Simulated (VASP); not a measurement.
# Hf7NO16 (a cell with a defect) in VASP: a series of runs, part 2 of 3

VASP 6.6.1.

## (3) Single point, PBE

The input, INCAR:

```
SYSTEM = Hf7NO16
PREC = Accurate ; ENCUT = 520
EDIFF = 1E-6 ; ISMEAR = -1
SIGMA = 0.01 ; LREAL = .False.
LASPH = .True. ; NELM = 120
ALGO = Normal ; ISIF = 2
LWAVE = .False. ; LCHARG = .True.
GGA = PE ; LELF = .True.
LVHAR = .True. ; NELECT = 170.0
NBANDS = 104 ; GGA_COMPAT = .False.
```

The input, KPOINTS:

```
regular mesh
0
Gamma
  1 1 1
  0 0 0
```

The input, POSCAR:

```
Hf7NO16
1.0
    0.0000000000      5.0697034780      5.1017273329
    5.2943205230      0.0000000000      5.1017273329
    5.2943205230      5.0697034780      0.0000000000
Hf N O
7 1 16
Direct
    0.2480682665     -0.0021475172      0.0309283375
    0.2751234890      0.4711200898      1.0073138630
    0.7969647057      0.9638629201      0.5000187524
    0.1923255010      0.0435466351      0.5134060545
    0.7364692118      0.5056720087     -0.0112098402
    0.2432766755      0.4837357086      0.4626815596
    0.7607913383      1.0160609263      0.9607184186
    0.5726573160      0.6385793411      0.4717312545
    0.0528644122      0.3366355411      0.0334829415
    0.5420881924      0.7830902512      0.5396873999
    0.4591321960      0.5042945174      0.6038710825
    0.9158630044      0.9696247461      0.1620257744
    0.1281874472      0.3833284010      0.3396592252
    0.6219567278      0.8684904531      0.8669386544
    0.3592902347      0.6432258113      0.1130910455
    0.8563176920      0.1373695313      0.6080578520
    0.1518643778      0.8521040919      0.3997108082
    0.6294656023      0.3533085111      0.9149882417
    0.4128714229      0.0812738429      0.1432854959
    0.9143138551      0.5932753953      0.6573412389
    0.2252085483      0.1462158905      0.7113323038
    0.6946074403      0.6432279011      0.2794159908
    0.0906491502      0.7834155853      0.8477308571
    0.5740833351      0.2598133730      0.3668635263
```

Potentials or basis: VASP PAW PBE potentials, release 64 (Hf_pv, N, O).

Launch:

```sh
$ cat potpaw_PBE.64/Hf_pv/POTCAR potpaw_PBE.64/N/POTCAR potpaw_PBE.64/O/POTCAR > POTCAR
$ mpirun -np 1 vasp_gam > vasp.out
```

OUTCAR:

```text
SYSTEM = Hf7NO16
   PREC = Accurate
   ENCUT = 520
   EDIFF = 1E-6
   ISMEAR = -1
   LREAL = .False.
   LASPH = .True.
   NELM = 120
   ISIF = 2
   GGA = PE
   NELECT = 170.0

 ion  position               nearest neighbor table
   1  0.248  0.998  0.031-  21 2.06  15 2.14  19 2.16  12 2.17   9 2.18  17 2.20  14 2.26   3 3.38
                             6 3.45   2 3.49   7 3.53   4 3.54   5 3.62   7 3.71   5 3.74   6 3.83
   2  0.275  0.471  0.007-  13 2.00  23 2.03  18 2.11   9 2.15  15 2.19  19 2.32  11 2.51   6 3.28
                             5 3.38   4 3.40   7 3.47   1 3.49   5 3.82   4 3.87   1 3.87
   3  0.797  0.964  0.500-  24 2.03  16 2.09  17 2.11  12 2.18  20 2.21  14 2.22  10 2.59   4 3.23
                             1 3.38   5 3.43   6 3.44   7 3.47   5 3.80
   4  0.192  0.044  0.513-  16 2.00  13 2.05  21 2.09  17 2.15  23 2.23  10 2.32  19 2.33   3 3.23
                             7 3.23   6 3.24   2 3.40   1 3.54   1 3.83   2 3.87
   5  0.736  0.506  0.989-  18 2.01  20 2.03   9 2.09  14 2.16  15 2.25  24 2.45  22 2.64   2 3.38
                             3 3.43   6 3.56   1 3.62   7 3.63   1 3.74   7 3.74   3 3.80   6 3.81
   6  0.243  0.484  0.463-  13 2.02  20 2.08  15 2.10  24 2.14  21 2.21  17 2.29  11 2.34   4 3.24
                             2 3.28   3 3.44   1 3.45   5 3.56   5 3.81   1 3.83
   7  0.761  0.016  0.961-  12 2.06  18 2.07  16 2.10  19 2.12  23 2.19  14 2.27  22 2.60   4 3.23
[... 330 lines left out ...]
 [bands above 97 left out]

------------------------ aborting loop because EDIFF is reached ----------------------------------------

  FORCE on cell =-STRESS in cart. coord.  units (eV):
  Direction    XX          YY          ZZ          XY          YZ          ZX
  --------------------------------------------------------------------------------------
  -------------------------------------------------------------------------------------
  Total      -10.8126842    -12.0885053     -3.7426833      4.0731641      1.9774819      2.3810279
  in kB      -63.2563422    -70.7201478    -21.8954376     23.8288160     11.5686606     13.9294842
  external PRESSURE =     -51.9573092 kB  Pullay stress =       0.0000000 kB

 VOLUME and BASIS-vectors are now :
 -----------------------------------------------------------------------------
  energy-cutoff  :      520.00
  volume of cell :      273.87
      direct lattice vectors                 reciprocal lattice vectors
     0.000000000  5.069703478  5.101727333    -0.094440825  0.098625098  0.098006022
     5.294320523  0.000000000  5.101727333     0.094440825 -0.098625098  0.098006022
     5.294320523  5.069703478  0.000000000     0.094440825  0.098625098 -0.098006022

 POSITION                                       TOTAL-FORCE (eV/Angst)
 -----------------------------------------------------------------------------------
      5.44670      1.41443      6.35635         0.012786      0.136668      0.419082
      2.53298      1.43187      3.80713        -0.089436      0.051304      0.059488
      7.75026      6.57532      8.98326         0.006663     -0.045224      0.271962
      2.94869      3.57785      1.20336         0.065293     -0.410428      0.124676
      7.91216      8.74655      6.33707        -0.281067     -0.125912     -0.033712
      5.01064      3.57900      3.70902        -0.221502     -0.158737      0.108348
[... 16 lines left out ...]
      8.63581      4.75731      4.45924        -0.011034      0.055684      0.012397
      3.31783      4.77032      4.25431        -0.057697      0.001188      0.026745
 -----------------------------------------------------------------------------------
    total drift:                               -0.000300      0.000979      0.000531

  FREE ENERGIE OF THE ION-ELECTRON SYSTEM (eV)
  ---------------------------------------------------
  free  energy   TOTEN  =      -231.9787776725 eV

  energy  without entropy=     -231.9787776725  energy(sigma->0) =     -231.97877767
```

OSZICAR:

```text
N       E                     dE             d eps       ncg     rms          rms(c)
DAV:   1     0.171522072899E+04    0.17152E+04   -0.11081E+05   208   0.173E+03
DAV:   2    -0.120462007171E+03   -0.18357E+04   -0.17650E+04   280   0.484E+02
DAV:   3    -0.269905737958E+03   -0.14944E+03   -0.14824E+03   248   0.124E+02
DAV:   4    -0.272999963606E+03   -0.30942E+01   -0.30849E+01   248   0.191E+01
DAV:   5    -0.273057112951E+03   -0.57149E-01   -0.57078E-01   256   0.254E+00    0.135E+02
DAV:   6    -0.232704071441E+03    0.40353E+02   -0.21403E+02   232   0.446E+01    0.113E+02
DAV:   7    -0.232163272573E+03    0.54080E+00   -0.12768E+01   248   0.131E+01    0.670E+01
DAV:   8    -0.232054209318E+03    0.10906E+00   -0.14830E+00   240   0.497E+00    0.136E+01
DAV:   9    -0.231981918181E+03    0.72291E-01   -0.46444E-01   248   0.246E+00    0.437E+00
DAV:  10    -0.231978239808E+03    0.36784E-02   -0.46680E-02   256   0.777E-01    0.918E-01
DAV:  11    -0.231978323141E+03   -0.83333E-04   -0.62784E-03   272   0.339E-01    0.240E-01
DAV:  12    -0.231978650870E+03   -0.32773E-03   -0.85402E-04   240   0.111E-01    0.152E-01
DAV:  13    -0.231978749482E+03   -0.98612E-04   -0.21656E-04   248   0.559E-02    0.794E-02
DAV:  14    -0.231978771950E+03   -0.22468E-04   -0.29343E-05   248   0.218E-02    0.128E-02
DAV:  15    -0.231978777054E+03   -0.51041E-05   -0.77237E-06   232   0.102E-02    0.973E-03
DAV:  16    -0.231978777673E+03   -0.61821E-06   -0.11448E-06   168   0.518E-03
   1 F= -.23197878E+03 E0= -.23197878E+03  d E =-.633402E-15
```

Run time: 81 s. Hardware: 1 thread of AMD EPYC 7R43 (Zen 3), shared host; peak memory 0.35 GiB.

Results:

- Free energy: -231.9788 eV
- Largest force: 0.543 eV/Å

Forces on the atoms (eV/Å):
```
Hf   0.013  0.137  0.419
Hf  -0.089  0.051  0.059
Hf   0.007 -0.045  0.272
Hf   0.065 -0.410  0.125
Hf  -0.281 -0.126 -0.034
Hf  -0.222 -0.159  0.108
Hf   0.049 -0.134  0.414
N    0.138  0.091  0.035
O    0.242 -0.021 -0.045
O    0.231 -0.001  0.104
O    0.078 -0.116 -0.478
O    0.085 -0.015 -0.213
O   -0.049  0.313 -0.084
O    0.016  0.069 -0.094
O    0.081 -0.022 -0.029
O   -0.036  0.209 -0.214
O    0.008  0.086 -0.321
O    0.142  0.145 -0.112
O   -0.051 -0.179 -0.005
O    0.054  0.147  0.018
O    0.035  0.043 -0.252
O   -0.445 -0.121  0.285
O   -0.011  0.056  0.012
O   -0.058  0.001  0.027
```

Caveat: the k points lie up to 1.06 Å⁻¹ apart; the cell carries a net charge on a neutralising background, which shifts energy and pressure; the cell is charged against a uniform background, so pressure and absolute levels hang on convention; the standard files for N, O and F lose accuracy on very short bonds; spin-orbit coupling is left out, which moves the levels of the heavy elements.

## (4) Single point, PBE

The input, INCAR:

```
SYSTEM = Hf7NO16
PREC = Accurate
ENCUT = 520
EDIFF = 1E-6
ISMEAR = 0
SIGMA = 0.01
LREAL = .False.
LASPH = .True.
NELM = 120
ALGO = Normal
ISIF = 2
LWAVE = .False.
LCHARG = .False.
GGA = PE
NELECT = 172.0
NBANDS = 104
GGA_COMPAT = .False.
```

The input, KPOINTS:

```
Automatic mesh
0
Gamma
  1 1 1
  0.25 0.25 0.25
```

The input, POSCAR:

```
Hf7NO16
1.0
    0.0000000000      5.0697034800      5.1017273300
    5.2943205200      0.0000000000      5.1017273300
    5.2943205200      5.0697034800      0.0000000000
Hf N O
7 1 16
Direct
    0.2550153471      0.0310290095      0.0121876811
    0.2910832622      0.4743938623      0.9951689829
    0.8141905499      0.9780179984      0.4828896014
    0.2080307455      0.0645072783      0.4855571505
    0.7402913663      0.5323739272     -0.0190737135
    0.2646052612      0.4892663149      0.4806515509
    0.7780846948      1.0282670805      0.9473047757
    0.5636862494      0.6365544967      0.4205874595
    0.0014488293      0.3062049416      0.1115920005
    0.5300955428      0.7462743380      0.5298161889
    0.3427628662      0.3544878908      0.7690434682
    0.9212750063      0.9621624727      0.1668960517
    0.1457541477      0.4006423766      0.3331833752
    0.6234304344      0.9000850081      0.8441825611
    0.3801927417      0.6606111634      0.1030899457
    0.8730487217      0.1466122980      0.5936695857
    0.1716852025      0.8562087239      0.3905545985
    0.6480025731      0.3661262465      0.9077291991
    0.4308342817      0.0897880942      0.1496911539
    0.9186751621      0.6166850177      0.6510892425
    0.1820483323      0.1285426307      0.7331251001
    0.7060150844      0.6738747924      0.2294035128
    0.0708429631      0.7651355145      0.8663716213
    0.5570188833      0.2457708623      0.3884500590
```

Potentials or basis: VASP PAW PBE potentials, release 64 (Hf_pv, N, O).

Launch:

```sh
$ cat potpaw_PBE.64/Hf_pv/POTCAR potpaw_PBE.64/N/POTCAR potpaw_PBE.64/O/POTCAR > POTCAR
$ mpirun -np 1 vasp_std > vasp.out
```

OUTCAR:

```text
SYSTEM = Hf7NO16
   PREC = Accurate
   ENCUT = 520
   EDIFF = 1E-6
   ISMEAR = 0
   LREAL = .False.
   LASPH = .True.
   NELM = 120
   ISIF = 2
   GGA = PE
   NELECT = 172.0

 ion  position               nearest neighbor table
   1  0.255  0.031  0.012-  21 2.03   9 2.13  15 2.23  14 2.24  19 2.24  17 2.27  11 2.28  12 2.29
                             2 3.33   3 3.36   4 3.45   7 3.55   6 3.58   5 3.63   6 3.66   7 3.70
   2  0.291  0.474  0.995-  23 2.00  13 2.04  11 2.06  18 2.13  19 2.30  15 2.32   9 2.51   4 3.28
                             1 3.33   5 3.41   7 3.44   6 3.53   6 3.81   5 3.82
   3  0.814  0.978  0.483-  24 2.01  16 2.07  12 2.10  17 2.13  20 2.16  14 2.21   9 2.80   4 3.20
                             1 3.36   5 3.42   6 3.46   7 3.48   5 3.82
   4  0.208  0.065  0.486-  16 2.00  21 2.01  13 2.02  17 2.14  19 2.15  10 2.36  23 2.58   3 3.20
                             7 3.28   2 3.28   6 3.32   1 3.45
   5  0.740  0.532  0.981-  18 2.01  20 2.02   9 2.06  15 2.15  14 2.19  22 2.40  24 2.73   2 3.41
                             3 3.42   6 3.59   1 3.63   7 3.66   7 3.71   1 3.72   6 3.78   2 3.82
   6  0.265  0.489  0.481-  11 2.05  24 2.06  13 2.12  20 2.13  17 2.23  15 2.26  21 2.49   8 2.62
                             4 3.32   3 3.46   2 3.53   1 3.58   5 3.59   1 3.66   5 3.78   2 3.81
   7  0.778  0.028  0.947-  12 2.05  18 2.09  16 2.11  23 2.12  19 2.15  14 2.30  22 2.45  21 2.81
                             4 3.28   2 3.44   3 3.48   1 3.55   5 3.66   1 3.70   5 3.71
   8  0.564  0.637  0.421-  22 1.25  10 1.28   6 2.62
   9  0.001  0.306  0.112-   5 2.06   1 2.13   2 2.51   3 2.80
  10  0.530  0.746  0.530-   8 1.28   4 2.36
  11  0.343  0.354  0.769-   6 2.05   2 2.06   1 2.28
  12  0.921  0.962  0.167-   7 2.05   3 2.10   1 2.29
  13  0.146  0.401  0.333-   4 2.02   2 2.04   6 2.12
  14  0.623  0.900  0.844-   5 2.19   3 2.21   1 2.24   7 2.30
  15  0.380  0.661  0.103-   5 2.15   1 2.23   6 2.26   2 2.32
  16  0.873  0.147  0.594-   4 2.00   3 2.07   7 2.11
  17  0.172  0.856  0.391-   3 2.13   4 2.14   6 2.23   1 2.27
  18  0.648  0.366  0.908-   5 2.01   7 2.09   2 2.13
  19  0.431  0.090  0.150-   7 2.15   4 2.15   1 2.24   2 2.30
  20  0.919  0.617  0.651-   5 2.02   6 2.13   3 2.16
  21  0.182  0.129  0.733-   4 2.01   1 2.03   6 2.49   7 2.81
  22  0.706  0.674  0.229-   8 1.25   5 2.40   7 2.45
  23  0.071  0.765  0.866-   2 2.00   7 2.12   4 2.58
  24  0.557  0.246  0.388-   3 2.01   6 2.06   5 2.73

  LATTYP: Found a face centered orthorhombic cell.
 ALAT       =    10.1394069600
 B/A-ratio  =     1.0063167107
 C/A-ratio  =     1.0443057549

  Lattice vectors:

 A1 = (  -5.2943205200,   0.0000000000,  -5.1017273300)
 A2 = (  -5.2943205200,   5.0697034800,   0.0000000000)
 A3 = (   0.0000000000,   5.0697034800,  -5.1017273300)

Analysis of symmetry for initial positions (statically):
=====================================================================
 Subroutine PRICEL returns:
 Original cell was already a primitive cell.

 Routine SETGRP: Setting up the symmetry group for a
 face centered orthorhombic supercell.

 Subroutine GETGRP returns: Found  1 space group operations
 (whereof  1 operations were pure point group operations)
 out of a pool of  8 trial point group operations.

The static configuration has the point symmetry C_1 .

Analysis of symmetry for dynamics (positions and initial velocities):
=====================================================================
 Subroutine PRICEL returns:
 Original cell was already a primitive cell.

 Routine SETGRP: Setting up the symmetry group for a
 face centered orthorhombic supercell.

 Subroutine GETGRP returns: Found  1 space group operations
 (whereof  1 operations were pure point group operations)
 out of a pool of  8 trial point group operations.

The dynamic configuration has the point symmetry C_1 .
[... 110 lines left out ...]
   NGX,Y,Z   is equivalent  to a cutoff of  12.48, 12.66, 12.70 a.u.
   NGXF,Y,Z  is equivalent  to a cutoff of  24.96, 25.32, 25.40 a.u.
 SYSTEM =  Hf7NO16
   PREC   = accura    normal or accurate (medium, high low for compatibility)
   ISTART =      0    job   : 0-new  1-cont  2-samecut
   ICHARG =      2    charge: 1-file 2-atom 10-const
   ISPIN  =      1    spin polarized calculation?
   LNONCOLLINEAR =      F non collinear calculations
   LSORBIT =      F    spin-orbit coupling
   LASPH  =      T    aspherical Exc in radial PAW
   ENCUT  =  520.0 eV  38.22 Ry    6.18 a.u.  13.37 13.67 13.63*2*pi/ulx,y,z
   NELM   =    120;   NELMIN=  2; NELMDL= -5     # of ELM steps
   EDIFF  = 0.1E-05   stopping-criterion for ELM
   LREAL  =      F    real-space projection
   EDIFFG = 0.1E-04   stopping-criterion for IOM
   NSW    =      0    number of steps for IOM
   IBRION =     -1    ionic relax: 0-MD 1-quasi-New 2-CG
   NFREE  =      0    steps in history (QN), initial steepest desc. (CG)
   ISIF   =      2    stress and relaxation
   ISYM   =      2    0-nonsym 1-usesym 2-fastsym
   POTIM  = 0.5000    time-step for ionic-motion
   TEBEG  =    0.0;   TEEND  =   0.0 temperature during run
   PSTRESS=    0.0 pullay stress
   NELECT =     172.0000    total number of electrons
   NUPDOWN=      -1.0000    fix difference up-down
   EMIN   =  10.00;   EMAX   =-10.00  energy-range for DOS
   EFERMI =   0.00;   METHOD = LEGACY
   ISMEAR =     0;   SIGMA  =   0.01  broadening in eV -4-tet -1-fermi 0-gaus
   EFERMI_NEDOS =   21; number of points for ismear=-14 and -15
   IALGO  =     38    algorithm
   IMIX   =      4    mixing-type and parameters
     AMIX     =   0.40;   BMIX     =  1.00
     AMIX_MAG =   1.60;   BMIX_MAG =  1.00
  volume/ion in A,a.u.               =      11.41        77.01
  Fermi-wavevector in a.u.,A,eV,Ry     =   1.401967  2.649333 26.742388  1.965510
  Thomas-Fermi vector in A             =   2.524775
   LORBIT       =      0    0 simple, 1 ext, 2 COOP (PROOUT), +10 PAW based schemes
   GGA     = PE    functional components
   LHFCALC =     F    Hartree Fock is set to
   AEXX    =    0.0000 exact exchange contribution
   IVDW    =     0    specifies the selected vdW correction
   LEPSILON=     F    determine dielectric tensor
   LRPA    =     F    only Hartree local field effects (RPA)
 non-spin polarized calculation
 Gauss-broadening in eV      SIGMA  =   0.01
  energy-cutoff  :      520.00
  volume of cell :      273.87
 maximum number of plane-waves:      7389
 NGX is ok and might be reduce to    54
   NGX = 27   NGY = 27   NGZ = 27

 number of electron     172.0000006 magnetization

 Free energy of the ion-electron system (eV)
  ---------------------------------------------------
  ext. energy  EPLUGINS =         0.00000000
  ---------------------------------------------------
  free energy    TOTEN  =      -224.96956139 eV

  energy without entropy =     -224.96956139  energy(sigma->0) =     -224.96956139

 E-fermi :   3.1188     XC(G=0): -11.3295

 val. band max:        3.0547052026   @ k =   0.2500   0.2500   0.2500
 cond. band min:       4.6682182976   @ k =   0.0000  -0.0000  -0.2500
 fundamental gap:      1.6135130949
 Fermi energy:         3.1188424552

 k-point     1 :       0.2500    0.2500    0.2500
  band No.  band energies     occupation
      1     -26.9114      2.00000
      2     -26.8474      2.00000
      3     -26.7999      2.00000
      4     -26.7811      2.00000
      5     -26.7282      2.00000
      6     -26.7176      2.00000
[... 393 lines left out ...]
     97       8.7152      0.00000
     98       8.8061      0.00000
 [bands above 98 left out]

------------------------ aborting loop because EDIFF is reached ----------------------------------------

  FORCE on cell =-STRESS in cart. coord.  units (eV):
  Direction    XX          YY          ZZ          XY          YZ          ZX
  --------------------------------------------------------------------------------------
  -------------------------------------------------------------------------------------
  Total        4.2537080     -0.2987439     14.5623769      2.3754780      1.9802027     -2.1664363
  in kB       24.8850337     -1.7477106     85.1927861     13.8970165     11.5845777    -12.6740811
  external PRESSURE =      36.1100364 kB  Pullay stress =       0.0000000 kB

 VOLUME and BASIS-vectors are now :
 -----------------------------------------------------------------------------
  energy-cutoff  :      520.00
  volume of cell :      273.87
      direct lattice vectors                 reciprocal lattice vectors
     0.000000000  5.069703480  5.101727330    -0.094440825  0.098625097  0.098006022
     5.294320520  0.000000000  5.101727330     0.094440825 -0.098625097  0.098006022
     5.294320520  5.069703480  0.000000000     0.094440825  0.098625097 -0.098006022

 POSITION                                       TOTAL-FORCE (eV/Angst)
 -----------------------------------------------------------------------------------
      0.22880      1.35464      1.45932         0.075119     -0.068963      0.096375
      7.78034      6.52092      3.90526        -0.001837      0.037425     -0.220977
      7.73451      6.57581      9.14336         0.094094      0.048117      0.083882
      2.91222      3.51628      1.39041         0.011673     -0.032519      0.037756
      8.01190      8.72606      6.49279        -0.095930     -0.141319     -0.058278
      5.13506      3.77823      3.84605        -0.177062     -0.076840     -0.273056
[... 16 lines left out ...]
      8.63772      4.75140      4.26493        -0.055116      0.046721      0.080032
      3.35777      4.79325      4.09561        -0.010441     -0.024378      0.134346
 -----------------------------------------------------------------------------------
    total drift:                                0.000367     -0.000389     -0.000786

  FREE ENERGIE OF THE ION-ELECTRON SYSTEM (eV)
  ---------------------------------------------------
  free  energy   TOTEN  =      -224.9695613892 eV

  energy  without entropy=     -224.9695613892  energy(sigma->0) =     -224.96956139
```

It took 3.5 min on 1 thread of AMD EPYC 7R43 (Zen 3), shared host; peak memory 0.42 GiB.

What came out:

```
Free energy   : -224.9696 eV
Largest force : 0.510 eV/Å
```

Forces on the atoms (eV/Å):
```
Hf   0.075 -0.069  0.096
Hf  -0.002  0.037 -0.221
Hf   0.094  0.048  0.084
Hf   0.012 -0.033  0.038
Hf  -0.096 -0.141 -0.058
Hf  -0.177 -0.077 -0.273
Hf  -0.116  0.040  0.173
N    0.024 -0.018 -0.324
O   -0.002 -0.025  0.018
O    0.310 -0.011  0.045
O    0.164 -0.044  0.038
O    0.128 -0.097 -0.122
O   -0.111  0.147  0.075
O   -0.032  0.121  0.019
O   -0.024 -0.028  0.002
O    0.002  0.062 -0.137
O    0.019  0.023  0.046
O    0.047  0.119 -0.063
O    0.114 -0.169 -0.042
O    0.088  0.039  0.055
O   -0.077  0.155  0.008
O   -0.376 -0.101  0.330
O   -0.055  0.047  0.080
O   -0.010 -0.024  0.134
```

Caveat: the k points lie up to 1.06 Å⁻¹ apart; the cell carries a net charge on a neutralising background, which shifts energy and pressure; the cell is charged against a uniform background, so pressure and absolute levels hang on convention; the standard files for N, O and F lose accuracy on very short bonds; spin-orbit coupling is left out, which moves the levels of the heavy elements.

(Part 2 of 3 ends here.)
